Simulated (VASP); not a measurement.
# Gap, carriers and strain in CdCl2 (R-3m), part 5 of 11

Aim: the gap of CdCl2, the masses at its band edges and their response to strain. The start is a cell from a database of measured crystal structures.

VASP 6.6.1, plane waves and PAW; the level of theory is named at each step.

So far, least gap on mesh and path (eV): step 3 (bands on a dense mesh, PBEsol) 3.39; step 5 (bands with spin-orbit coupling, PBEsol, spin-orbit coupling) 3.38.

The database entry behind the starting cell has ideal inner coordinates that were not refined, so it need not match the best structure at ambient conditions.

## (7) Dielectric tensor, Born charges and zone-centre modes (continued)

Level of this step: PBEsol; plane waves and PAW (Cd, Cl) (VASP).

Parts of OUTCAR (step 7):

```text
   k-points           NKPTS =    189   k-points in BZ     NKDIM =    189   number of bands    NBANDS=     19

   NELECT =      26.0000    total number of electrons

  Total       -0.1802005     -0.1802005      0.1137543      0.0000000      0.0000000     -0.0000000
  in kB       -3.8644833     -3.8644833      2.4395144      0.0000000      0.0000000     -0.0000000
  external PRESSURE =      -1.7631508 kB  Pullay stress =       0.0000000 kB

 POSITION                                       TOTAL-FORCE (eV/Angst)
 -----------------------------------------------------------------------------------
      0.00000      0.00000      0.00000         0.000000     -0.000000     -0.000000
      0.00000      0.00000      4.40903         0.000000      0.000000      0.000532
      0.00000      0.00000     13.05097         0.000000     -0.000000     -0.000532
 -----------------------------------------------------------------------------------
    total drift:                               -0.000000      0.000000      0.000000

 MACROSCOPIC STATIC DIELECTRIC TENSOR (including local field effects in DFT)
 ------------------------------------------------------
           3.721299     0.000000     0.000000
           0.000000     3.721299     0.000000
           0.000000     0.000000     3.045347
 ------------------------------------------------------

 PIEZOELECTRIC TENSOR (including local field effects)  for field in x, y, z        (C/m^2)
          XX          YY          ZZ          XY          YZ          ZX
  --------------------------------------------------------------------------------
  x     0.00000     0.00000     0.00000     0.00000     0.00000     0.00000
  y     0.00000     0.00000     0.00000     0.00000     0.00000     0.00000
  z     0.00000     0.00000     0.00000     0.00000     0.00000     0.00000

 BORN EFFECTIVE CHARGES (including local field effects) (in |e|, cummulative output)
 ---------------------------------------------------------------------------------
 ion    1
    1     2.64099     0.00000     0.00000
    2     0.00000     2.64099     0.00000
    3     0.00000     0.00000     1.52752
 ion    2
    1    -1.32050     0.00000     0.00000
    2     0.00000    -1.32050    -0.00000
    3     0.00000    -0.00000    -0.76376
 ion    3
    1    -1.32050     0.00000     0.00000
    2     0.00000    -1.32050    -0.00000
    3     0.00000    -0.00000    -0.76376

 Eigenvectors and eigenvalues of the dynamical matrix
 ----------------------------------------------------

   1 f  =    6.636869 THz    41.700677 2PiTHz  221.382114 cm-1    27.447872 meV
             X         Y         Z           dx          dy          dz
      0.000000  0.000000  0.000000    -0.000000   -0.000000    0.000000
      0.000000  0.000000  4.409029     0.000000   -0.000000   -0.707107
      0.000000  0.000000 13.050971     0.000000    0.000000    0.707107

   2 f  =    6.061486 THz    38.085440 2PiTHz  202.189410 cm-1    25.068281 meV
             X         Y         Z           dx          dy          dz
      0.000000  0.000000  0.000000    -0.000000    0.000000    0.622388
      0.000000  0.000000  4.409029     0.000000   -0.000000   -0.553459
      0.000000  0.000000 13.050971     0.000000   -0.000000   -0.553459

   3 f  =    4.617246 THz    29.011014 2PiTHz  154.014756 cm-1    19.095388 meV
             X         Y         Z           dx          dy          dz
      0.000000  0.000000  0.000000     0.000000   -0.621553    0.000000
      0.000000  0.000000  4.409029    -0.000000    0.553928   -0.000000
      0.000000  0.000000 13.050971    -0.000000    0.553928   -0.000000

   4 f  =    4.617246 THz    29.011014 2PiTHz  154.014756 cm-1    19.095388 meV
             X         Y         Z           dx          dy          dz
      0.000000  0.000000  0.000000    -0.621553   -0.000000    0.000000
      0.000000  0.000000  4.409029     0.553928    0.000000   -0.000000
      0.000000  0.000000 13.050971     0.553928    0.000000    0.000000

   5 f  =    3.905537 THz    24.539211 2PiTHz  130.274680 cm-1    16.151994 meV
             X         Y         Z           dx          dy          dz
      0.000000  0.000000  0.000000    -0.000000   -0.000000    0.000000
      0.000000  0.000000  4.409029     0.000000   -0.707107    0.000000
      0.000000  0.000000 13.050971    -0.000000    0.707107   -0.000000

   6 f  =    3.905537 THz    24.539211 2PiTHz  130.274680 cm-1    16.151994 meV
             X         Y         Z           dx          dy          dz
      0.000000  0.000000  0.000000     0.000000    0.000000   -0.000000
      0.000000  0.000000  4.409029     0.707107    0.000000    0.000000
      0.000000  0.000000 13.050971    -0.707107   -0.000000   -0.000000

   7 f/i=    0.002209 THz     0.013878 2PiTHz    0.073679 cm-1     0.009135 meV
             X         Y         Z           dx          dy          dz
      0.000000  0.000000  0.000000    -0.779812   -0.074602   -0.000000
      0.000000  0.000000  4.409029    -0.437507   -0.041855   -0.000000
      0.000000  0.000000 13.050971    -0.437507   -0.041855   -0.000000

   8 f/i=    0.002209 THz     0.013878 2PiTHz    0.073679 cm-1     0.009135 meV
             X         Y         Z           dx          dy          dz
      0.000000  0.000000  0.000000    -0.074602    0.779812   -0.000000
      0.000000  0.000000  4.409029    -0.041855    0.437507   -0.000000
      0.000000  0.000000 13.050971    -0.041855    0.437507   -0.000000

   9 f/i=    0.003559 THz     0.022360 2PiTHz    0.118704 cm-1     0.014717 meV
             X         Y         Z           dx          dy          dz
      0.000000  0.000000  0.000000    -0.000000    0.000000    0.782709
      0.000000  0.000000  4.409029    -0.000000    0.000000    0.440095
      0.000000  0.000000 13.050971    -0.000000    0.000000    0.440095

 MACROSCOPIC STATIC DIELECTRIC TENSOR IONIC CONTRIBUTION
 ------------------------------------------------------
           4.456674     0.000000     0.000000
           0.000000     4.456674     0.000000
           0.000000     0.000000     0.864025
 ------------------------------------------------------

 ELASTIC MODULI CONTR FROM IONIC RELAXATION (kBar)
 Direction    XX          YY          ZZ          XY          YZ          ZX
 --------------------------------------------------------------------------------
 XX        -256.1001   -246.0674   -316.8614      0.0000    -26.2752      0.0000
 YY        -246.0674   -256.1001   -316.8614      0.0000     26.2752      0.0000
 ZZ        -316.8614   -316.8614   -399.8712      0.0000     -0.0000      0.0000
 XY           0.0000      0.0000      0.0000     -5.0164     -0.0000    -28.4628
 YZ         -26.2752     26.2752     -0.0000     -0.0000   -137.6262     -0.0000
 ZX           0.0000      0.0000      0.0000    -28.4628     -0.0000   -161.4974
 --------------------------------------------------------------------------------

 PIEZOELECTRIC TENSOR IONIC CONTR  for field in x, y, z        (C/m^2)
          XX          YY          ZZ          XY          YZ          ZX
  --------------------------------------------------------------------------------
  x     0.00000    -0.00000    -0.00000     0.00000     0.00000     0.00000
  y     0.00000     0.00000     0.00000    -0.00000    -0.00000    -0.00000
  z     0.00000    -0.00000     0.00000     0.00000     0.00000     0.00000

[... 8 parts as in an earlier step ...]

[... 2 further parts left out ...]
```

Energies printed during the response cycles are not total energies of the cell.

Numbers from this step:

```yaml
bands: 19
irreducible_k_points: 189
pressure_of_the_cell: -0.1763 GPa
largest_force_of_the_cell: 5.32e-4 eV/Å
fermi_energy: -0.2266 eV
```

Electronic dielectric tensor with local fields:

```
3.72 0.00 0.00
0.00 3.72 0.00
0.00 0.00 3.05
```

Ionic part of the static dielectric tensor:

```
4.46 0.00 0.00
0.00 4.46 0.00
0.00 0.00 0.86
```

Born effective charge (e), principal values of the symmetric part by kind of site:

```
atom  atoms with these values    low  middle   high   mean
 Cd1                        1   1.53    2.64   2.64   2.27
 Cl2                        2  -1.32   -1.32  -0.76  -1.13
```

In full for Cd1:

```
2.64 0.00 0.00
0.00 2.64 0.00
0.00 0.00 1.53
```

Lines of the infrared spectrum (strongest = 100):

```
position (cm⁻¹)  lines merged  squared mode dipole, relative
            130             2                            0.0
            154             2                            100
            202             1                             17
            221             1                            0.0
```

Transverse limit, no LO-TO splitting. The modes at Γ (shares of kinetic energy by element, %):

```
mode  frequency (cm⁻¹)  symmetry      IR  Cd %  Cl %
   1              -0.1  acoustic  2.0e-8    61    39
   2              -0.1  acoustic  3.2e-8    61    39
   3              -0.1  acoustic  3.2e-8    61    39
   4             130.3        Eg       0     0   100
   5             130.3        Eg       0     0   100
   6             154.0        Eu    0.16    39    61
   7             154.0        Eu    0.16    39    61
   8             202.2       A2u   0.054    39    61
   9             221.4       A1g       0     0   100
```

Displacements in mode 5 (130.3 cm⁻¹), the largest set to 1:
```
Cd1  0.00  0.00  0.00
Cl2  0.00 -1.00  0.00
Cl3  0.00  1.00  0.00
```

Displacements in mode 7 (154.0 cm⁻¹), the largest set to 1:
```
Cd1  0.00 -0.63  0.00
Cl2  0.00  1.00  0.00
Cl3  0.00  1.00  0.00
```

## (8) Bands on the mesh of the strain series

The unstrained gap is taken on the mesh of the strained cells, so that mesh errors cancel.

The input, INCAR:

```
SYSTEM = CdCl2
PREC = Accurate
ENCUT = 400
EDIFF = 1E-06
NELM = 100
ISMEAR = 0
SIGMA = 0.02
LREAL = .FALSE.
ALGO = Normal
GGA = PS
NBANDS = 26
LORBIT = 11
LWAVE = .FALSE.
LCHARG = .FALSE.
KPAR = 4
ISIF = 2
```

The input, POSCAR:

```
CdCl2
1.0
    1.9250000420      1.1113992930      5.8200000000
   -1.9250000420      1.1113992930      5.8200000000
    0.0000000000     -2.2227985850      5.8200000000
Cd Cl
1 2
Direct
    0.0000000000      0.0000000000      0.0000000000
    0.2525217022      0.2525217022      0.2525217022
    0.7474782978      0.7474782978      0.7474782978
```

The input, KPOINTS:

```
Automatic mesh
0
Gamma
8 8 8
0 0 0
```

The input, KPOINTS_OPT:

```
Line mode
16
Line-mode
Reciprocal
  0.00000000   0.00000000   0.00000000 GAMMA
  0.50000000   0.00000000   0.00000000 L

  0.50000000   0.00000000   0.00000000 L
  0.50000000   0.19097768  -0.19097768 B1

  0.80902232   0.50000000   0.19097768 B
  0.50000000   0.50000000   0.50000000 Z

  0.50000000   0.50000000   0.50000000 Z
  0.00000000   0.00000000   0.00000000 GAMMA

  0.00000000   0.00000000   0.00000000 GAMMA
  0.34548884   0.00000000  -0.34548884 X

  0.65451116   0.34548884   0.00000000 Q
  0.50000000   0.50000000   0.00000000 F

  0.50000000   0.50000000   0.00000000 F
  0.65451116   0.65451116   0.19097768 P1

  0.65451116   0.65451116   0.19097768 P1
  0.50000000   0.50000000   0.50000000 Z

  0.50000000   0.00000000   0.00000000 L
  0.80902232   0.34548884   0.34548884 P
```

Potentials, in the order of the species: Cd and Cl (PBE family, release 64).

Run with:

```console
mpirun -np 4 vasp_std
```

What it wrote:

```text
[... set-up lines as in an earlier step ...]
 entering main loop
       N       E                     dE             d eps       ncg     rms          rms(c)
DAV:   1     0.154726280344E+03    0.15473E+03   -0.10820E+04  3540   0.734E+02
DAV:   2    -0.343785809631E+00   -0.15507E+03   -0.14752E+03  4074   0.213E+02
DAV:   3    -0.890292660680E+01   -0.85591E+01   -0.85220E+01  4134   0.517E+01
DAV:   4    -0.897395081983E+01   -0.71024E-01   -0.71004E-01  4260   0.483E+00
DAV:   5    -0.897495868039E+01   -0.10079E-02   -0.10078E-02  4122   0.573E-01    0.831E+00
DAV:   6    -0.845855771243E+01    0.51640E+00   -0.68326E-01  3932   0.102E+01    0.675E+00
DAV:   7    -0.841933505412E+01    0.39223E-01   -0.23123E-01  4042   0.293E+00    0.320E+00
DAV:   8    -0.841630426483E+01    0.30308E-02   -0.48162E-02  4086   0.202E+00    0.554E-01
DAV:   9    -0.841563950169E+01    0.66476E-03   -0.53794E-03  4108   0.840E-01    0.227E-01
DAV:  10    -0.841565690846E+01   -0.17407E-04   -0.50793E-04  3940   0.167E-01    0.421E-02
DAV:  11    -0.841566848235E+01   -0.11574E-04   -0.12160E-04  3856   0.979E-02    0.296E-02
DAV:  12    -0.841567370253E+01   -0.52202E-05   -0.17090E-05  3776   0.264E-02    0.952E-03
DAV:  13    -0.841567422660E+01   -0.52406E-06   -0.17933E-06  3864   0.114E-02
   1 F= -.84156742E+01 E0= -.84156742E+01  d E =-.921368E-29
 Start KPOINTS_OPT (optional k-point list driver)
k-point batch [1-65\144]
       N       E                     dE             ncg
DAV:   1     0.155542737434E+04   -0.26694E+05     3460
DAV:   2    -0.857099452859E+04   -0.10126E+05     4084
DAV:   3    -0.914018757425E+04   -0.56919E+03     4048
DAV:   4    -0.914512175292E+04   -0.49342E+01     4154
DAV:   5    -0.914519144489E+04   -0.69692E-01     4308
DAV:   6    -0.914519276277E+04   -0.13179E-02     4128
DAV:   7    -0.914519279113E+04   -0.28358E-04     4256
DAV:   8    -0.914519279169E+04   -0.55597E-06     3090
[...]
k-point batch [131-144\144]
       N       E                     dE             ncg
DAV:   1     0.346152958341E+05   -0.10041E+05      752
DAV:   2     0.324716061220E+05   -0.21437E+04      876
DAV:   3     0.323572283618E+05   -0.11438E+03      904
DAV:   4     0.323562373099E+05   -0.99105E+00      902
DAV:   5     0.323562226338E+05   -0.14676E-01      916
DAV:   6     0.323562223553E+05   -0.27846E-03      942
DAV:   7     0.323562223494E+05   -0.58925E-05      888
DAV:   8     0.323562223493E+05   -0.11273E-06      746
```

Run time: 56 s. Hardware: 4 MPI ranks of AMD EPYC 9R45, shared host; peak memory 1.2 GiB.

From OUTCAR (step 8):

```text
   k-points           NKPTS =     65   k-points in BZ     NKDIM =     65   number of bands    NBANDS=     26

   NELECT =      26.0000    total number of electrons

 E-fermi :  -0.1989

 k-point     2 :       0.1250   -0.0000    0.0000
  band No.  band energies     occupation
    ...
      9      -1.5091      2.00000
     10      -1.1666      2.00000
     11      -0.9505      2.00000
     12      -0.5943      2.00000
     13      -0.5305      2.00000
     14       3.5780      0.00000
     15       6.1326      0.00000
     16       7.8628      0.00000
     17       8.8128      0.00000
     18      10.6737      0.00000
    ...

  Total       -0.1725067     -0.1725067      0.1205877     -0.0000000      0.0000000      0.0000000
  in kB       -3.6994870     -3.6994870      2.5860602     -0.0000000      0.0000000      0.0000000
  external PRESSURE =      -1.6043046 kB  Pullay stress =       0.0000000 kB

 POSITION                                       TOTAL-FORCE (eV/Angst)
 -----------------------------------------------------------------------------------
      0.00000      0.00000      0.00000        -0.000000     -0.000000      0.000000
      0.00000      0.00000      4.40903         0.000000      0.000000      0.000511
      0.00000      0.00000     13.05097         0.000000     -0.000000     -0.000511
 -----------------------------------------------------------------------------------
    total drift:                               -0.000000     -0.000000      0.000000

  FREE ENERGIE OF THE ION-ELECTRON SYSTEM (eV)
  ---------------------------------------------------
  free  energy   TOTEN  =        -8.4156742266 eV

  energy  without entropy=       -8.4156742266  energy(sigma->0) =       -8.41567423

[... 9 parts as in an earlier step ...]

[... 7 further parts left out ...]
```

Numbers from this step:

```
SCF cycles                        : 13
bands                             : 26
irreducible k-points              : 65
free energy (TOTEN)               : -8.416 eV
Fermi energy                      : -0.1989 eV
pressure                          : -0.1604 GPa
least gap on mesh and path        : 3.389 eV
least direct gap on mesh and path : 3.599 eV
```

Electronic bands along the path, in eV, zero at the valence-band top; v1 is the highest filled band, c1 the lowest empty one:

```
          point     v4     v3     v2     v1    c1    c2    c3    c4
              Γ  -0.70  -0.22  -0.22  -0.21  3.39  5.97  8.90  8.90
0.53 of the way  -1.37  -1.17  -0.31  -0.29  4.84  7.13  8.30  9.75
              L  -1.58  -1.56  -0.64  -0.33  4.95  7.28  9.34  9.78
0.53 of the way  -2.02  -1.86  -0.49  -0.44  5.28  8.22  9.12  9.13
             B1  -2.13  -1.72  -0.45  -0.33  5.24  8.07  8.47  9.46
      jump to B  -2.13  -1.72  -0.45  -0.33  5.24  8.07  8.47  9.46
0.53 of the way  -1.29  -0.86  -0.68  -0.22  4.97  7.55  8.32  9.09
              Z  -0.81  -0.81  -0.11  -0.11  4.50  6.03  9.20  9.20
0.47 of the way  -0.77  -0.77  -0.15  -0.15  4.00  6.02  9.05  9.05
              Γ  -0.70  -0.22  -0.22  -0.21  3.39  5.97  8.90  8.90
0.47 of the way  -1.75  -0.96  -0.63  -0.03  4.94  7.47  7.83  9.60
              X  -2.29  -1.75  -0.45  -0.35  5.26  8.22  8.41  9.75
      jump to Q  -2.29  -1.75  -0.45  -0.35  5.26  8.22  8.41  9.75
0.53 of the way  -1.95  -1.23  -0.33  -0.10  4.75  7.07  8.68  9.36
              F  -1.74  -1.19  -0.09   0.00  4.42  6.51  8.85  9.46
0.47 of the way  -1.73  -1.20  -0.10  -0.05  4.45  6.58  8.88  9.49
             P1  -1.69  -1.23  -0.21  -0.14  4.55  6.79  8.99  9.60
0.47 of the way  -1.26  -0.87  -0.71  -0.12  4.89  7.20  8.69  9.64
              Z  -0.81  -0.81  -0.11  -0.11  4.50  6.03  9.20  9.20
      jump to L  -1.58  -1.56  -0.64  -0.33  4.95  7.28  9.34  9.78
0.47 of the way  -1.60  -1.47  -0.52  -0.27  4.83  7.17  9.25  9.59
              P  -1.69  -1.23  -0.21  -0.14  4.55  6.79  8.99  9.60
```

Of the projections kept (Cd, Cl), the largest for each band there; the rest of the weight can lie on other orbitals:

```
point       v4       v3       v2       v1       c1       c2       c3       c4
    Γ  Cl 0.97  Cl 0.86  Cl 0.86  Cl 0.99  Cd 0.51  Cd 0.72  Cd 0.94  Cd 0.94
    L  Cl 0.95  Cl 0.93  Cl 0.87  Cl 0.87  Cd 0.61  Cd 0.57  Cd 0.50  Cl 0.53
   B1  Cl 0.85  Cl 0.90  Cl 0.90  Cl 0.89  Cd 0.57  Cd 0.59  Cl 0.60  Cd 0.51
    B  Cl 0.85  Cl 0.90  Cl 0.90  Cl 0.89  Cd 0.57  Cd 0.59  Cl 0.60  Cd 0.51
    Z  Cl 0.97  Cl 0.97  Cl 0.86  Cl 0.86  Cl 0.55  Cd 0.58  Cd 0.92  Cd 0.92
    Γ  Cl 0.97  Cl 0.86  Cl 0.86  Cl 0.99  Cd 0.51  Cd 0.72  Cd 0.94  Cd 0.94
```

The value for the least gap on mesh and path stays at 3.39 eV, as in step 3 (changed since: k-mesh 8×8×8 and points per path segment 16).

(Continued in part 6 of 11.)

[Lines on the potential files, build, host, timing and source positions are cut from VASP's logs without a mark.]

[Logs are printed without paths, hosts, clocks, repeated set-up lines and the standing remarks that a program may print on its own settings, such as how far it seeks lower states.]

[Hosts, paths, dates, database ids (printed as entryN), source tags and the programs' standing remarks are cut or masked in the printed files.]

[In band tables of VASP the shares of atoms and orbitals are scaled to a sum of 1 inside the atoms' spheres.]

[Gaps and slopes under strain along one axis are those of the sampled path and mesh points; where strain splits equal valleys, another of them can be the edge.]
